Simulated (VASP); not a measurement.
# Nb2CSeS in VASP: further runs

Runs on Nb2CSeS. Level: PBE. Tasks: single point, relaxation of cell and atoms.

All numbers are computed with VASP 6.6.1; they aren't measurements. Logs are shortened: lines on timing, memory, paths and dates and some standing lists are left out, and cuts for length are marked.

### Step 1. The cell of the first run

The cell holds a slab with vacuum, 5 atoms: a = 3.302 Å, b = 3.302 Å, c = 34.557 Å, α = 90.00°, β = 90.00°, γ = 60.00°.

### Step 2. Single point, PBE

The input, INCAR:

```
SYSTEM = Nb2CSeS
PREC = Accurate
ENCUT = 520
EDIFF = 1E-7
ISMEAR = -1
SIGMA = 0.05
LREAL = .FALSE.
LASPH = .TRUE.
NELM = 80
ALGO = Normal
ISIF = 2
LWAVE = .FALSE.
LCHARG = .FALSE.
LDIPOL = .TRUE.
IDIPOL = 3
DIPOL = 0.5 0.5 0.308
GGA = PE
NBANDS = 29
```

The input, KPOINTS:

```
regular mesh
0
G
  9 9 1
  0 0 0
```

The input, POSCAR:

```
Nb2CSeS
1.0
    3.3017445590      0.0000000000      0.0000000000
    1.6508722795      2.8593946649      0.0000000000
    0.0000000000      0.0000000000     34.5569578329
Nb Se S C
2 1 1 1
Direct
    0.3333333333      0.3333333333      0.2723028753
    0.6666666667      0.6666666667      0.3402966411
    0.3333333333      0.3333333333      0.3933944542
    0.6666666667      0.6666666667      0.2252489379
    0.0000000000      0.0000000000      0.3069977239
```

Potentials or basis: VASP PAW PBE potentials, release 64 (Nb_sv, Se, S, C).

Started as:

```sh
> cat potpaw_PBE.64/Nb_sv/POTCAR potpaw_PBE.64/Se/POTCAR potpaw_PBE.64/S/POTCAR potpaw_PBE.64/C/POTCAR > POTCAR
> mpirun -np 1 vasp_std > vasp.out
```

OUTCAR:

```text
SYSTEM = Nb2CSeS
   PREC = Accurate
   ENCUT = 520
   EDIFF = 1E-7
   ISMEAR = -1
   LREAL = .FALSE.
   LASPH = .TRUE.
   NELM = 80
   ISIF = 2
   GGA = PE

 ion  position               nearest neighbor table
   1  0.333  0.333  0.272-   5 2.25   5 2.25   5 2.25   4 2.51   4 2.51   4 2.51   2 3.03   2 3.03
                             2 3.03
   2  0.667  0.667  0.340-   5 2.23   5 2.23   5 2.23   3 2.65   3 2.65   3 2.65   1 3.03   1 3.03
                             1 3.03
   3  0.333  0.333  0.393-   2 2.65   2 2.65   2 2.65
   4  0.667  0.667  0.225-   1 2.51   1 2.51   1 2.51
   5  0.000  0.000  0.307-   2 2.23   2 2.23   2 2.23   1 2.25   1 2.25   1 2.25

  LATTYP: Found a hexagonal cell.
 ALAT       =     3.3017445590
 C/A-ratio  =    10.4662723646

  Lattice vectors:

 A1 = (  -1.6508722795,  -2.8593946649,   0.0000000000)
 A2 = (   3.3017445590,   0.0000000000,   0.0000000000)
 A3 = (   0.0000000000,   0.0000000000,  34.5569578329)

Analysis of symmetry for initial positions (statically):
=====================================================================
 Subroutine PRICEL returns:
 Original cell was already a primitive cell.

 Routine SETGRP: Setting up the symmetry group for a
 hexagonal supercell.

 Subroutine GETGRP returns: Found  6 space group operations
 (whereof  6 operations were pure point group operations)
 out of a pool of 24 trial point group operations.

The static configuration has the point symmetry C_3v.

Analysis of symmetry for dynamics (positions and initial velocities):
=====================================================================
 Subroutine PRICEL returns:
 Original cell was already a primitive cell.

 Routine SETGRP: Setting up the symmetry group for a
 hexagonal supercell.

 Subroutine GETGRP returns: Found  6 space group operations
 (whereof  6 operations were pure point group operations)
 out of a pool of 24 trial point group operations.

The dynamic configuration has the point symmetry C_3v.

 Subroutine INISYM returns: Found  6 space group operations
 (whereof  6 operations are pure point group operations),
 and found     1 'primitive' translations

----------------------------------------------------------------------------------------

                                     Primitive cell

  volume of cell :     326.2519

  direct lattice vectors                    reciprocal lattice vectors
     3.301744559  0.000000000  0.000000000     0.302870189 -0.174862185  0.000000000
     1.650872279  2.859394665  0.000000000     0.000000000  0.349724371  0.000000000
     0.000000000  0.000000000 34.556957833     0.000000000  0.000000000  0.028937732

  length of vectors
     3.301744559  3.301744559 34.556957833     0.349724371  0.349724371  0.028937732

  position of ions in fractional coordinates (direct lattice)
     0.333333333  0.333333333  0.272302875
     0.666666667  0.666666667  0.340296641
     0.333333333  0.333333333  0.393394454
     0.666666667  0.666666667  0.225248938
     0.000000000  0.000000000  0.306997724

  ion indices of the primitive-cell ions
   primitive index   ion index
                 1           1
                 2           2
                 3           3
                 4           4
                 5           5

----------------------------------------------------------------------------------------

 KPOINTS: regular mesh

Automatic generation of k-mesh.
 Grid dimensions read from file:
 generate k-points for:    9    9    1

 Generating k-lattice:

  Cartesian coordinates                     Fractional coordinates (reciprocal lattice)
     0.033652243 -0.019429132  0.000000000     0.111111111 -0.000000000  0.000000000
     0.000000000  0.038858263  0.000000000     0.000000000  0.111111111  0.000000000
     0.000000000  0.000000000  0.028937732     0.000000000  0.000000000  1.000000000

  Length of vectors
     0.038858263  0.038858263  0.028937732

  Shift w.r.t. Gamma in fractional coordinates (k-lattice)
     0.000000000  0.000000000  0.000000000

 Subroutine IBZKPT returns following result:
 ===========================================

 Found     12 irreducible k-points:

 Following reciprocal coordinates:
            Coordinates               Weight
  0.000000  0.000000  0.000000      1.000000
  0.111111  0.000000  0.000000      6.000000
  0.222222 -0.000000  0.000000      6.000000
  0.333333  0.000000  0.000000      6.000000
  0.444444 -0.000000  0.000000      6.000000
  0.222222  0.111111  0.000000      6.000000
  0.333333  0.111111  0.000000     12.000000
  0.444444  0.111111  0.000000     12.000000
 -0.444444  0.111111  0.000000      6.000000
  0.444444  0.222222  0.000000      6.000000
 -0.444444  0.222222  0.000000     12.000000
 -0.333333  0.333333  0.000000      2.000000
   k-points           NKPTS =     12   k-points in BZ     NKDIM =     12   number of bands    NBANDS=     29
   number of dos      NEDOS =    301   number of ions     NIONS =      5
   total plane-waves  NPLWV = 211680
   dimension x,y,z NGX =    28 NGY =   28 NGZ =  270
   dimension x,y,z NGXF=    56 NGYF=   56 NGZF=  540
   ions per type =               2   1   1   1
   NGX,Y,Z   is equivalent  to a cutoff of  14.10, 14.10, 12.99 a.u.
   NGXF,Y,Z  is equivalent  to a cutoff of  28.20, 28.20, 25.98 a.u.
 SYSTEM =  Nb2CSeS
   PREC   = accura    normal or accurate (medium, high low for compatibility)
   ISTART =      0    job   : 0-new  1-cont  2-samecut
   ICHARG =      2    charge: 1-file 2-atom 10-const
   ISPIN  =      1    spin polarized calculation?
   LNONCOLLINEAR =      F non collinear calculations
   LSORBIT =      F    spin-orbit coupling
   LASPH  =      T    aspherical Exc in radial PAW
   ENCUT  =  520.0 eV  38.22 Ry    6.18 a.u.   6.14  6.14 64.25*2*pi/ulx,y,z
   NELM   =     80;   NELMIN=  2; NELMDL= -5     # of ELM steps
   EDIFF  = 0.1E-06   stopping-criterion for ELM
   LREAL  =      F    real-space projection
   EDIFFG = 0.1E-05   stopping-criterion for IOM
   NSW    =      0    number of steps for IOM
   IBRION =     -1    ionic relax: 0-MD 1-quasi-New 2-CG
   NFREE  =      0    steps in history (QN), initial steepest desc. (CG)
   ISIF   =      2    stress and relaxation
   ISYM   =      2    0-nonsym 1-usesym 2-fastsym
   POTIM  = 0.5000    time-step for ionic-motion
   TEBEG  =    0.0;   TEEND  =   0.0 temperature during run
   PSTRESS=    0.0 pullay stress
   NELECT =      42.0000    total number of electrons
   NUPDOWN=      -1.0000    fix difference up-down
   EMIN   =  10.00;   EMAX   =-10.00  energy-range for DOS
   EFERMI =   0.00;   METHOD = LEGACY
   ISMEAR =    -1;   SIGMA  =   0.05  broadening in eV -4-tet -1-fermi 0-gaus
   EFERMI_NEDOS =   21; number of points for ismear=-14 and -15
   IALGO  =     38    algorithm
   IMIX   =      4    mixing-type and parameters
     AMIX     =   0.40;   BMIX     =  1.00
     AMIX_MAG =   1.60;   BMIX_MAG =  1.00
  volume/ion in A,a.u.               =      65.25       440.33
  Fermi-wavevector in a.u.,A,eV,Ry     =   0.826622  1.562089  9.296912  0.683304
  Thomas-Fermi vector in A             =   1.938685
   LORBIT       =      0    0 simple, 1 ext, 2 COOP (PROOUT), +10 PAW based schemes
   GGA     = PE    functional components
   LHFCALC =     F    Hartree Fock is set to
   AEXX    =    0.0000 exact exchange contribution
   IVDW    =     0    specifies the selected vdW correction
   LEPSILON=     F    determine dielectric tensor
   LRPA    =     F    only Hartree local field effects (RPA)
 non-spin polarized calculation
  energy-cutoff  :      520.00
  volume of cell :      326.25
 maximum number of plane-waves:      8832
 NGX is ok and might be reduce to    28
   NGX = 13   NGY = 13   NGZ =129

 dipolmoment           0.000000      0.000000      0.000005 electrons x Angstroem

 number of electron      42.0000000 magnetization

 dipolmoment           0.000000      0.000000     -0.033377 electrons x Angstroem

 Free energy of the ion-electron system (eV)
  ---------------------------------------------------
  ext. energy  EPLUGINS =         0.00000000
  ---------------------------------------------------
  free energy    TOTEN  =       -41.59654114 eV

  energy without entropy =      -41.58794232  energy(sigma->0) =      -41.59224173

 E-fermi :  -1.9527     XC(G=0):  -3.1709

 val. band max:       -2.0425446460   @ k =   0.0000   0.0000   0.0000
 cond. band min:      -1.9250896901   @ k =   0.2222   0.1111   0.0000
 fundamental gap:      0.1174549559
 Fermi energy:        -1.9527062006

 k-point     1 :       0.0000    0.0000    0.0000
  band No.  band energies     occupation
      1     -57.4771      2.00000
      2     -57.3419      2.00000
      3     -33.7964      2.00000
      4     -33.3736      2.00000
      5     -33.3736      2.00000
      6     -33.2659      2.00000
[... 21 lines left out ...]
     28       0.9490      0.00000
     29       2.4298      0.00000

 k-point     2 :       0.1111    0.0000    0.0000
  band No.  band energies     occupation
      1     -57.4709      2.00000
      2     -57.3386      2.00000
      3     -33.7818      2.00000
      4     -33.4406      2.00000
      5     -33.3900      2.00000
      6     -33.2929      2.00000
[... 21 lines left out ...]
     28       1.0372      0.00000
     29       2.7526      0.00000

 k-point     3 :       0.2222   -0.0000    0.0000
  band No.  band energies     occupation
      1     -57.4550      2.00000
      2     -57.3304      2.00000
      3     -33.7544      2.00000
      4     -33.5797      2.00000
      5     -33.4300      2.00000
      6     -33.3853      2.00000
[... 254 lines left out ...]
      5     -33.6261      2.00000
      6     -33.4418      2.00000
[... 21 lines left out ...]
     28       2.7744      0.00000
     29       3.1601      0.00000

 k-point    12 :      -0.3333    0.3333    0.0000
  band No.  band energies     occupation
      1     -57.4154      2.00000
      2     -57.3119      2.00000
      3     -33.7346      2.00000
      4     -33.7329      2.00000
      5     -33.6853      2.00000
      6     -33.4771      2.00000
[... 21 lines left out ...]
     28       3.2243      0.00000
     29       3.4674      0.00000

------------------------ aborting loop because EDIFF is reached ----------------------------------------

 vacuum level on the upper side and lower side of the slab       (xc-potential included)        -0.322         0.308

  FORCE on cell =-STRESS in cart. coord.  units (eV):
  Direction    XX          YY          ZZ          XY          YZ          ZX
  --------------------------------------------------------------------------------------
  -------------------------------------------------------------------------------------
  Total       -0.1515227     -0.1515227     -0.1411784     -0.0000000      0.0000000      0.0000000
  in kB       -0.7441065     -0.7441065     -0.6933073     -0.0000000      0.0000000      0.0000000
  external PRESSURE =      -0.7271734 kB  Pullay stress =       0.0000000 kB

 VOLUME and BASIS-vectors are now :
 -----------------------------------------------------------------------------
  energy-cutoff  :      520.00
  volume of cell :      326.25
      direct lattice vectors                 reciprocal lattice vectors
     3.301744559  0.000000000  0.000000000     0.302870189 -0.174862185  0.000000000
     1.650872279  2.859394665  0.000000000     0.000000000  0.349724371  0.000000000
     0.000000000  0.000000000 34.556957833     0.000000000  0.000000000  0.028937732

 POSITION                                       TOTAL-FORCE (eV/Angst)
 -----------------------------------------------------------------------------------
      1.65087      0.95313      9.40996         0.000000     -0.000000     -0.008614
      3.30174      1.90626     11.75962         0.000000      0.000000     -0.022214
      1.65087      0.95313     13.59452        -0.000000     -0.000000     -0.000316
      3.30174      1.90626      7.78392        -0.000000      0.000000      0.031891
      0.00000      0.00000     10.60891        -0.000000     -0.000000     -0.000748
 -----------------------------------------------------------------------------------
    total drift:                               -0.000000     -0.000000     -0.000178

  FREE ENERGIE OF THE ION-ELECTRON SYSTEM (eV)
  ---------------------------------------------------
  free  energy   TOTEN  =       -41.5965411357 eV

  energy  without entropy=      -41.5879423246  energy(sigma->0) =      -41.59224173

 vacuum level on the upper side and lower side of the slab         3.095         3.735
```

Wall time 3.5 min (1 thread of Intel Xeon Platinum 8488C (Sapphire Rapids), shared host); peak memory 0.57 GiB.

Results:

| Property | Result |
| --- | --- |
| Free energy | -41.5965 eV |
| Largest force | 0.032 eV/Å |
| Band gap on the k mesh | zero (bands 21 and 22 overlap by 0.63 eV) |

Forces in eV/Å, atoms in the order of the input:
```
Nb   0.000  0.000 -0.009
Nb   0.000  0.000 -0.022
Se   0.000  0.000  0.000
S    0.000  0.000  0.032
C    0.000  0.000 -0.001
```

Levels at points of the mesh, in eV from the Fermi level:
| k point | band 19 | band 20 | band 21 | band 22 | band 23 | band 24 |
| --- | --- | --- | --- | --- | --- | --- |
| (0.00, 0.00, 0.00) | -0.71 | -0.71 | -0.09 | 0.50 | 0.50 | 1.61 |

(Continued in part 2 of 2.)
